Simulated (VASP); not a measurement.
A run of VASP 6.6.1 is set up as follows.

File INCAR:

```
ALGO = Normal
EDIFF = 1E-7
ENCUT = 520
GGA = PE
ISIF = 2
ISMEAR = -1
LASPH = T
LCHARG = F
LREAL = F
LWAVE = F
NBANDS = 24
NELM = 100
PREC = Accurate
SIGMA = 0.05
```

File KPOINTS:

```
k-points
0
Gamma
  8 8 8
```

Contents of POSCAR:

```
CsTiS2
1.0
    1.8650761316      1.0768022066      7.9647750000
   -1.8650761316      1.0768022066      7.9647750000
    0.0000000000     -2.1536044133      7.9647750000
Cs Ti S
1 1 2
Direct
    0.8331600000      0.8331600000      0.8331600000
    0.0024786700      0.0024786700      0.0024786700
    0.3918236700      0.3918236700      0.3918236700
    0.6125373300      0.6125373300      0.6125373300
```

Potentials or basis: VASP PAW PBE potentials, release 64 (Cs_sv, Ti_sv, S).

The run is started by

```bash
$ cat potpaw_PBE.64/Cs_sv/POTCAR potpaw_PBE.64/Ti_sv/POTCAR potpaw_PBE.64/S/POTCAR > POTCAR
$ mpirun -np 1 vasp_std > vasp.out
```

Task: Predict the pressure.

Result: -0.8 GPa.

Task: Predict the largest force.

Result: 0.061 eV/Å.

Task: Estimate the band gap on the k mesh.

Result: None (metal or under the smearing width).

Stress tensor (GPa, compression positive):
```
-1.30  0.00  0.00
 0.00 -1.30  0.00
 0.00  0.00  0.14
```

Spin-orbit coupling is left out, which matters for the levels of Cs.

Timing: the PBE single point behind this (4 atoms in its input) took 13 min of wall time on one MPI rank of Intel Xeon Platinum 8375C (Ice Lake). The host was shared with other jobs, which can slow a run.
